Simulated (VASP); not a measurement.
# LaSb under strain, part 3 of 4

How does the pressure of LaSb answer to a change of volume? The bands are shown for each cell. All runs use LDA. Left out of this account: at least 1 further run (self-consistent run: a reference on another mesh). The start is a cell from a database of measured crystal structures.

VASP 6.6.1; LDA; plane waves and PAW (La, Sb).

Still holding for the runs below: Spin-orbit coupling is off here; it can split and shift levels that hold much weight on La and Sb by tenths of an eV or more.

So far, pressure (GPa): step 2 (bands, cell as listed) -2.26; step 3 (cell volume +4.0 %) -4.11; step 4 (cell volume +8.0 %) -5.59.

## 5. Bands, sheared, principal strains -1.5, +0.1, +1.4 %

The first cell is sheared at its own volume, which lowers its symmetry.

The input, INCAR:

```
SYSTEM = LaSb
PREC = Accurate
ENCUT = 400
EDIFF = 1E-06
NELM = 100
ISMEAR = -1
SIGMA = 0.05
LREAL = .FALSE.
ALGO = Normal
GGA = CA
NBANDS = 20
LASPH = .TRUE.
LORBIT = 11
LWAVE = .FALSE.
LCHARG = .FALSE.
KPAR = 2
```

The input, POSCAR:

```
LaSb
1.0
    0.0433070000      3.2207170000      3.2279240000
    3.2515550000      0.0226420000      3.2485890000
    3.2909410000      3.2807680000     -0.0167440000
La Sb
1 1
Direct
    0.0000000000      0.0000000000      0.0000000000
    0.5000000000      0.5000000000      0.5000000000
```

The input, KPOINTS:

```
Automatic mesh
0
Gamma
10 10 10
0 0 0
```

The input, KPOINTS_OPT:

```
Line mode
16
Line-mode
Reciprocal
 -0.50000000  -0.50000000  -0.50000000 X
  0.00000000   0.00000000   0.00000000 GAMMA

  0.00000000   0.00000000   0.00000000 GAMMA
  0.00000000   0.00000000   0.50000000 Y

 -0.50000000  -0.50000000   0.00000000 L
  0.00000000   0.00000000   0.00000000 GAMMA

  0.00000000   0.00000000   0.00000000 GAMMA
  0.00000000   0.50000000   0.00000000 Z

 -0.50000000   0.00000000  -0.50000000 N
  0.00000000   0.00000000   0.00000000 GAMMA

  0.00000000   0.00000000   0.00000000 GAMMA
  0.00000000   0.50000000   0.50000000 M

 -0.50000000   0.00000000   0.00000000 R
  0.00000000   0.00000000   0.00000000 GAMMA
```

The projector-augmented-wave data sets are La and Sb (LDA family, release 64).

Started as:

```
mpirun -np 2 vasp_std
```

What it wrote:

```text
[... set-up lines as in an earlier step ...]
 entering main loop
       N       E                     dE             d eps       ncg     rms          rms(c)
DAV:   1     0.113841725174E+03    0.11384E+03   -0.44313E+03 20684   0.762E+02
DAV:   2     0.129473122393E+01   -0.11255E+03   -0.96596E+02 23268   0.154E+02
DAV:   3    -0.120110698267E+02   -0.13306E+02   -0.12796E+02 24136   0.683E+01
DAV:   4    -0.129958317214E+02   -0.98476E+00   -0.97813E+00 34228   0.164E+01
DAV:   5    -0.130081675039E+02   -0.12336E-01   -0.12325E-01 26928   0.165E+00    0.359E+00
DAV:   6    -0.129097748580E+02    0.98393E-01   -0.10273E-01 26680   0.119E+00    0.219E+00
DAV:   7    -0.128896887645E+02    0.20086E-01   -0.51676E-02 27888   0.101E+00    0.730E-01
DAV:   8    -0.128886893682E+02    0.99940E-03   -0.52639E-03 32164   0.445E-01    0.103E-01
DAV:   9    -0.128885606432E+02    0.12872E-03   -0.51194E-04 31896   0.242E-01    0.328E-02
DAV:  10    -0.128885557101E+02    0.49331E-05   -0.58436E-05 27020   0.346E-02    0.198E-02
DAV:  11    -0.128885587059E+02   -0.29958E-05   -0.11176E-05 34952   0.211E-02    0.286E-03
DAV:  12    -0.128885584645E+02    0.24140E-06   -0.76594E-07 21612   0.103E-02
   1 F= -.12888558E+02 E0= -.12887623E+02  d E =-.187000E-02
 Start KPOINTS_OPT (optional k-point list driver)
k-point batch [1-112\112]
       N       E                     dE             ncg
DAV:   1     0.164122273416E+05   -0.18152E+05     4656
DAV:   2     0.338345163278E+04   -0.13029E+05     5220
DAV:   3     0.197518365398E+04   -0.14083E+04     5328
DAV:   4     0.186089954956E+04   -0.11428E+03     7592
DAV:   5     0.185934184395E+04   -0.15577E+01     6260
DAV:   6     0.185922708968E+04   -0.11475E+00     7612
DAV:   7     0.185922573471E+04   -0.13550E-02     6148
DAV:   8     0.185922562494E+04   -0.10976E-03     7028
DAV:   9     0.185922562354E+04   -0.14021E-05     3652
DAV:  10     0.185922562337E+04   -0.16984E-06     3180
```

Run time: 1.9 min. Hardware: 2 MPI ranks of Intel Xeon 6975P-C (Granite Rapids), shared host; peak memory 1.6 GiB.

Parts of OUTCAR (step 5):

```text
   k-points           NKPTS =    504   k-points in BZ     NKDIM =    504   number of bands    NBANDS=     20

   ENCUT  =  400.0 eV  29.40 Ry    5.42 a.u.   7.44  7.50  7.58*2*pi/ulx,y,z

   NELECT =      16.0000    total number of electrons

 E-fermi :   6.5252

 k-point     1 :       0.0000    0.0000    0.0000
  band No.  band energies     occupation
      1     -25.8647      2.00000
      2      -9.5280      2.00000
      3      -9.5203      2.00000
      4      -9.5124      2.00000
      5      -2.4332      2.00000
      6       6.6646      0.11581
      7       6.7119      0.04668
      8       6.7717      0.01433
      9       7.6769      0.00000
     10       7.7627      0.00000
    ...

  Total       -1.0352185     -0.8812425     -0.9929331     -0.2107056      0.0947122     -0.0046932
  in kB      -24.2699321    -20.6600794    -23.2785832     -4.9398359      2.2204575     -0.1100294
  external PRESSURE =     -22.7361982 kB  Pullay stress =       0.0000000 kB

 POSITION                                       TOTAL-FORCE (eV/Angst)
 -----------------------------------------------------------------------------------
      0.00000      0.00000      0.00000        -0.000000     -0.000000     -0.000000
      3.29290      3.26206      3.22988         0.000000      0.000000      0.000000
 -----------------------------------------------------------------------------------
    total drift:                               -0.000000      0.000000      0.000000

  FREE ENERGIE OF THE ION-ELECTRON SYSTEM (eV)
  ---------------------------------------------------
  free  energy   TOTEN  =       -12.8885584645 eV

  energy  without entropy=      -12.8866884673  energy(sigma->0) =      -12.88762347

[... 1 part as in an earlier step ...]

[... 14 further parts left out ...]
```

The path and its labels are those of the sheared lattice, so a letter need not mean the same point as in the unstrained cell.

This step gave:

* irreducible k-points: 504
* symmetry operations: 2
* free energy (TOTEN): -12.89 eV
* energy at zero smearing: -12.89 eV
* Fermi energy: 6.525 eV
* pressure: -2.274 GPa

Electronic bands along the path, in eV, zero at the Fermi level; # counts the bands kept in this run:

```csv
point,#1,#2,#3,#4,#5,#6,#7,#8
X,-7.65,-3.23,-1.67,-1.53,1.71,1.91,1.93,2.09
0.47 of the way,-8.30,-2.00,-1.09,-0.97,1.39,1.72,1.79,2.08
Γ,-8.96,0.14,0.19,0.25,1.15,1.24,1.36,1.81
0.53 of the way,-8.30,-2.02,-1.05,-0.96,1.39,1.74,1.80,2.08
Y,-7.66,-3.23,-1.61,-1.51,1.71,1.92,1.93,2.09
jump to L,-8.39,-1.47,-0.34,-0.27,-0.19,1.98,2.01,2.05
0.47 of the way,-8.37,-2.13,-0.39,-0.26,0.23,1.95,1.97,1.98
Γ,-8.96,0.14,0.19,0.25,1.15,1.24,1.36,1.81
0.47 of the way,-8.43,-1.66,-0.97,-0.85,1.34,1.62,1.71,2.08
Z,-7.64,-3.22,-1.72,-1.58,1.72,1.91,1.92,2.10
jump to N,-8.39,-1.46,-0.28,-0.27,-0.27,1.98,2.01,2.05
0.47 of the way,-8.36,-2.13,-0.34,-0.34,0.24,1.95,1.96,1.99
Γ,-8.96,0.14,0.19,0.25,1.15,1.24,1.36,1.81
0.47 of the way,-8.44,-2.01,-0.33,-0.27,0.37,1.91,1.93,1.98
M,-8.39,-1.48,-0.30,-0.27,-0.23,1.98,2.01,2.05
jump to R,-7.62,-3.22,-1.74,-1.66,1.72,1.91,1.92,2.10
0.53 of the way,-8.42,-1.63,-0.98,-0.91,1.34,1.62,1.68,2.08
Γ,-8.96,0.14,0.19,0.25,1.15,1.24,1.36,1.81
```

Of the projections kept (La, Sb), the largest for each band there, as a share of the weight inside these atoms' spheres; weight between the spheres isn't counted:

| point | #1 | #2 | #3 | #4 | #5 | #6 | #7 | #8 |
| --- | --- | --- | --- | --- | --- | --- | --- | --- |
| X | Sb 0.88 | Sb 0.63 | Sb 0.55 | Sb 0.55 | La 0.99 | La 1.00 | La 1.00 | La 1.00 |
| Γ | Sb 0.94 | Sb 0.54 | Sb 0.53 | Sb 0.52 | La 0.94 | La 0.94 | La 0.95 | La 1.00 |
| Y | Sb 0.88 | Sb 0.63 | Sb 0.55 | Sb 0.55 | La 0.99 | La 1.00 | La 1.00 | La 1.00 |
| L | Sb 0.93 | Sb 0.72 | Sb 0.67 | La 0.93 | Sb 0.65 | La 1.00 | La 0.99 | La 1.00 |
| Γ | Sb 0.94 | Sb 0.54 | Sb 0.53 | Sb 0.52 | La 0.94 | La 0.94 | La 0.95 | La 1.00 |
| Z | Sb 0.88 | Sb 0.63 | Sb 0.55 | Sb 0.56 | La 0.99 | La 1.00 | La 1.00 | La 1.00 |

 The pressure is -2.27 GPa, and the symmetry operations fall from 48 to 2.

## 6. Bands, volume times 0.96

The cell is compressed evenly, with fractional positions held.

INCAR is that of step 5.

The input, POSCAR:

```
LaSb
1.0
    0.0000000000      3.2011432725      3.2011432725
    3.2011432725      0.0000000000      3.2011432725
    3.2011432725      3.2011432725      0.0000000000
La Sb
1 1
Direct
    0.0000000000      0.0000000000      0.0000000000
    0.5000000000      0.5000000000      0.5000000000
```

KPOINTS is that of step 5.

The input, KPOINTS_OPT:

```
Line mode
16
Line-mode
Reciprocal
  0.00000000   0.00000000   0.00000000 GAMMA
  0.50000000   0.00000000   0.50000000 X

  0.50000000   0.00000000   0.50000000 X
  0.50000000   0.25000000   0.75000000 W

  0.50000000   0.25000000   0.75000000 W
  0.37500000   0.37500000   0.75000000 K

  0.37500000   0.37500000   0.75000000 K
  0.00000000   0.00000000   0.00000000 GAMMA

  0.00000000   0.00000000   0.00000000 GAMMA
  0.50000000   0.50000000   0.50000000 L

  0.50000000   0.50000000   0.50000000 L
  0.62500000   0.25000000   0.62500000 U

  0.62500000   0.25000000   0.62500000 U
  0.50000000   0.25000000   0.75000000 W

  0.50000000   0.25000000   0.75000000 W
  0.50000000   0.50000000   0.50000000 L

  0.50000000   0.50000000   0.50000000 L
  0.37500000   0.37500000   0.75000000 K

  0.62500000   0.25000000   0.62500000 U
  0.50000000   0.00000000   0.50000000 X
```

Started as:

```
mpirun -np 2 vasp_std
```

What it wrote:

```text
[... set-up lines as in an earlier step ...]
 entering main loop
       N       E                     dE             d eps       ncg     rms          rms(c)
DAV:   1     0.111170802265E+03    0.11117E+03   -0.44430E+03  1948   0.757E+02
DAV:   2     0.135903294904E+01   -0.10981E+03   -0.94362E+02  2096   0.154E+02
DAV:   3    -0.119911715971E+02   -0.13350E+02   -0.12824E+02  2268   0.679E+01
DAV:   4    -0.130150838600E+02   -0.10239E+01   -0.10174E+01  3184   0.166E+01
DAV:   5    -0.130248839660E+02   -0.98001E-02   -0.97944E-02  2524   0.162E+00    0.374E+00
DAV:   6    -0.129341496223E+02    0.90734E-01   -0.82944E-02  2468   0.108E+00    0.229E+00
DAV:   7    -0.129126803164E+02    0.21469E-01   -0.49970E-02  2568   0.106E+00    0.669E-01
DAV:   8    -0.129115907061E+02    0.10896E-02   -0.51154E-03  2940   0.377E-01    0.103E-01
DAV:   9    -0.129115136640E+02    0.77042E-04   -0.39653E-04  3140   0.201E-01    0.293E-02
DAV:  10    -0.129115120792E+02    0.15848E-05   -0.35109E-05  2720   0.271E-02    0.174E-02
DAV:  11    -0.129115144156E+02   -0.23364E-05   -0.66668E-06  3200   0.152E-02    0.229E-03
DAV:  12    -0.129115143281E+02    0.87476E-07   -0.24213E-07  1400   0.588E-03
   1 F= -.12911514E+02 E0= -.12910471E+02  d E =-.208606E-02
 Start KPOINTS_OPT (optional k-point list driver)
k-point batch [1-47\160]
       N       E                     dE             ncg
DAV:   1     0.234408847351E+04   -0.15713E+05     1904
DAV:   2    -0.279027553815E+04   -0.51344E+04     2244
DAV:   3    -0.339955638110E+04   -0.60928E+03     2292
DAV:   4    -0.344419532025E+04   -0.44639E+02     3136
DAV:   5    -0.344498436906E+04   -0.78905E+00     2620
DAV:   6    -0.344501589433E+04   -0.31525E-01     3168
DAV:   7    -0.344501634078E+04   -0.44645E-03     2556
DAV:   8    -0.344501637710E+04   -0.36320E-04     2652
DAV:   9    -0.344501637748E+04   -0.38496E-06     1416
[...]
k-point batch [142-160\160]
       N       E                     dE             ncg
DAV:   1     0.125904522873E+05   -0.74697E+04      772
DAV:   2     0.105998730739E+05   -0.19906E+04      892
DAV:   3     0.103541504823E+05   -0.24572E+03      912
DAV:   4     0.103381568913E+05   -0.15994E+02     1272
DAV:   5     0.103378153069E+05   -0.34158E+00     1052
DAV:   6     0.103378040464E+05   -0.11260E-01     1308
DAV:   7     0.103378038716E+05   -0.17477E-03     1000
DAV:   8     0.103378038580E+05   -0.13640E-04     1016
DAV:   9     0.103378038575E+05   -0.44522E-06      604
```

Run time: 34 s. Hardware: 2 MPI ranks; peak memory 0.41 GiB; 65 s of CPU time.

Parts of OUTCAR (step 6):

```text
   ENCUT  =  400.0 eV  29.40 Ry    5.42 a.u.   7.38  7.38  7.38*2*pi/ulx,y,z

   NELECT =      16.0000    total number of electrons

 E-fermi :   6.9098

 k-point     1 :       0.0000    0.0000    0.0000
  band No.  band energies     occupation
      1     -25.3357      2.00000
      2      -9.0028      2.00000
      3      -9.0028      2.00000
      4      -9.0028      2.00000
      5      -2.1407      2.00000
      6       7.1379      0.02067
      7       7.1379      0.02067
      8       7.1379      0.02067
      9       8.1705      0.00000
     10       8.1705      0.00000
    ...

  Total        0.0089072      0.0089072      0.0089072     -0.0000000      0.0000000      0.0000000
  in kB        0.2175239      0.2175239      0.2175239     -0.0000000      0.0000000      0.0000000
  external PRESSURE =       0.2175239 kB  Pullay stress =       0.0000000 kB

 POSITION                                       TOTAL-FORCE (eV/Angst)
 -----------------------------------------------------------------------------------
      0.00000      0.00000      0.00000         0.000000      0.000000     -0.000000
      3.20114      3.20114      3.20114        -0.000000     -0.000000      0.000000
 -----------------------------------------------------------------------------------
    total drift:                               -0.000000      0.000000      0.000000

  FREE ENERGIE OF THE ION-ELECTRON SYSTEM (eV)
  ---------------------------------------------------
  free  energy   TOTEN  =       -12.9115143281 eV

  energy  without entropy=      -12.9094282660  energy(sigma->0) =      -12.91047130

[... 4 parts as in an earlier step ...]

[... 12 further parts left out ...]
```

Numbers from this step:

| Quantity | Value |
| --- | --- |
| irreducible k-points | 47 |
| symmetry operations | 48 |
| free energy (TOTEN) | -12.91 eV |
| energy at zero smearing | -12.91 eV |
| Fermi energy | 6.910 eV |
| pressure | 0.02175 GPa |

The electronic bands at the labelled points (eV, zero at the Fermi level; # counts the bands kept in this run):

```
          point     #1     #2     #3     #4     #5    #6    #7    #8
              Γ  -9.05   0.23   0.23   0.23   1.26  1.26  1.26  1.94
0.47 of the way  -8.48  -2.07  -0.28  -0.28   0.33  2.05  2.05  2.10
              X  -8.47  -1.43  -0.34  -0.22  -0.22  2.12  2.16  2.21
0.53 of the way  -8.29  -1.44  -1.18  -1.05   0.85  2.06  2.15  2.20
              W  -8.13  -1.79  -1.36  -1.36   1.71  1.71  2.17  2.17
0.53 of the way  -8.15  -1.83  -1.42  -1.15   1.27  1.97  2.15  2.19
              K  -8.16  -1.87  -1.44  -1.00   1.00  2.08  2.09  2.19
0.47 of the way  -8.14  -2.40  -1.41  -0.98   1.66  1.75  2.06  2.16
              Γ  -9.05   0.23   0.23   0.23   1.26  1.26  1.26  1.94
0.47 of the way  -8.47  -1.70  -0.92  -0.92   1.39  1.74  1.74  2.23
              L  -7.59  -3.32  -1.69  -1.69   1.82  2.06  2.06  2.26
0.53 of the way  -7.85  -2.77  -1.52  -1.44   1.67  2.00  2.05  2.22
              U  -8.16  -1.87  -1.44  -1.00   1.00  2.08  2.09  2.19
0.47 of the way  -8.15  -1.83  -1.42  -1.15   1.27  1.97  2.15  2.19
              W  -8.13  -1.79  -1.36  -1.36   1.71  1.71  2.17  2.17
0.47 of the way  -7.90  -2.62  -1.48  -1.41   1.75  1.85  2.10  2.20
              L  -7.59  -3.32  -1.69  -1.69   1.82  2.06  2.06  2.26
0.47 of the way  -7.80  -2.89  -1.55  -1.50   1.72  1.99  2.05  2.22
              K  -8.16  -1.87  -1.44  -1.00   1.00  2.08  2.09  2.19
      jump to U  -8.16  -1.87  -1.44  -1.00   1.00  2.08  2.09  2.19
0.53 of the way  -8.39  -1.43  -0.97  -0.46   0.28  2.11  2.15  2.20
              X  -8.47  -1.43  -0.34  -0.22  -0.22  2.12  2.16  2.21
```

Of the projections kept (La, Sb), the largest for each band there, as a share of the weight inside these atoms' spheres; weight between the spheres isn't counted:

```csv
point,#1,#2,#3,#4,#5,#6,#7,#8
Γ,Sb 0.93,Sb 0.53,Sb 0.53,Sb 0.53,La 0.94,La 0.94,La 0.94,La 1.00
X,Sb 0.92,Sb 0.71,La 0.93,Sb 0.65,Sb 0.65,La 1.00,La 0.99,La 1.00
W,Sb 0.90,Sb 0.62,Sb 0.60,Sb 0.60,La 0.94,La 0.94,La 1.00,La 1.00
K,Sb 0.90,Sb 0.60,Sb 0.65,Sb 0.60,La 0.86,La 1.00,La 0.99,La 1.00
Γ,Sb 0.93,Sb 0.53,Sb 0.53,Sb 0.53,La 0.94,La 0.94,La 0.94,La 1.00
L,Sb 0.86,Sb 0.62,Sb 0.55,Sb 0.55,La 0.99,La 0.99,La 0.99,La 1.00
```

 The pressure is 0.02 GPa.

Between step 2 and this run (cell volume -4.0 %) the value for the pressure moves from -2.26 GPa to 0.0218 GPa.

(Part 3 of 4 ends here.)

[Lines on the potential files, build, host, timing and source positions are cut from VASP's logs without a mark.]

[Logs are printed without paths, hosts, clocks, repeated set-up lines and the standing remarks that a program may print on its own settings, such as how far it seeks lower states.]

[Hosts, paths, dates, database ids (printed as entryN), source tags and the programs' standing remarks are cut or masked in the printed files.]

[A measured line is paired with the nearest computed mode of its activity, which favours agreement.]

[In band tables of VASP the shares of atoms and orbitals are scaled to a sum of 1 inside the atoms' spheres.]
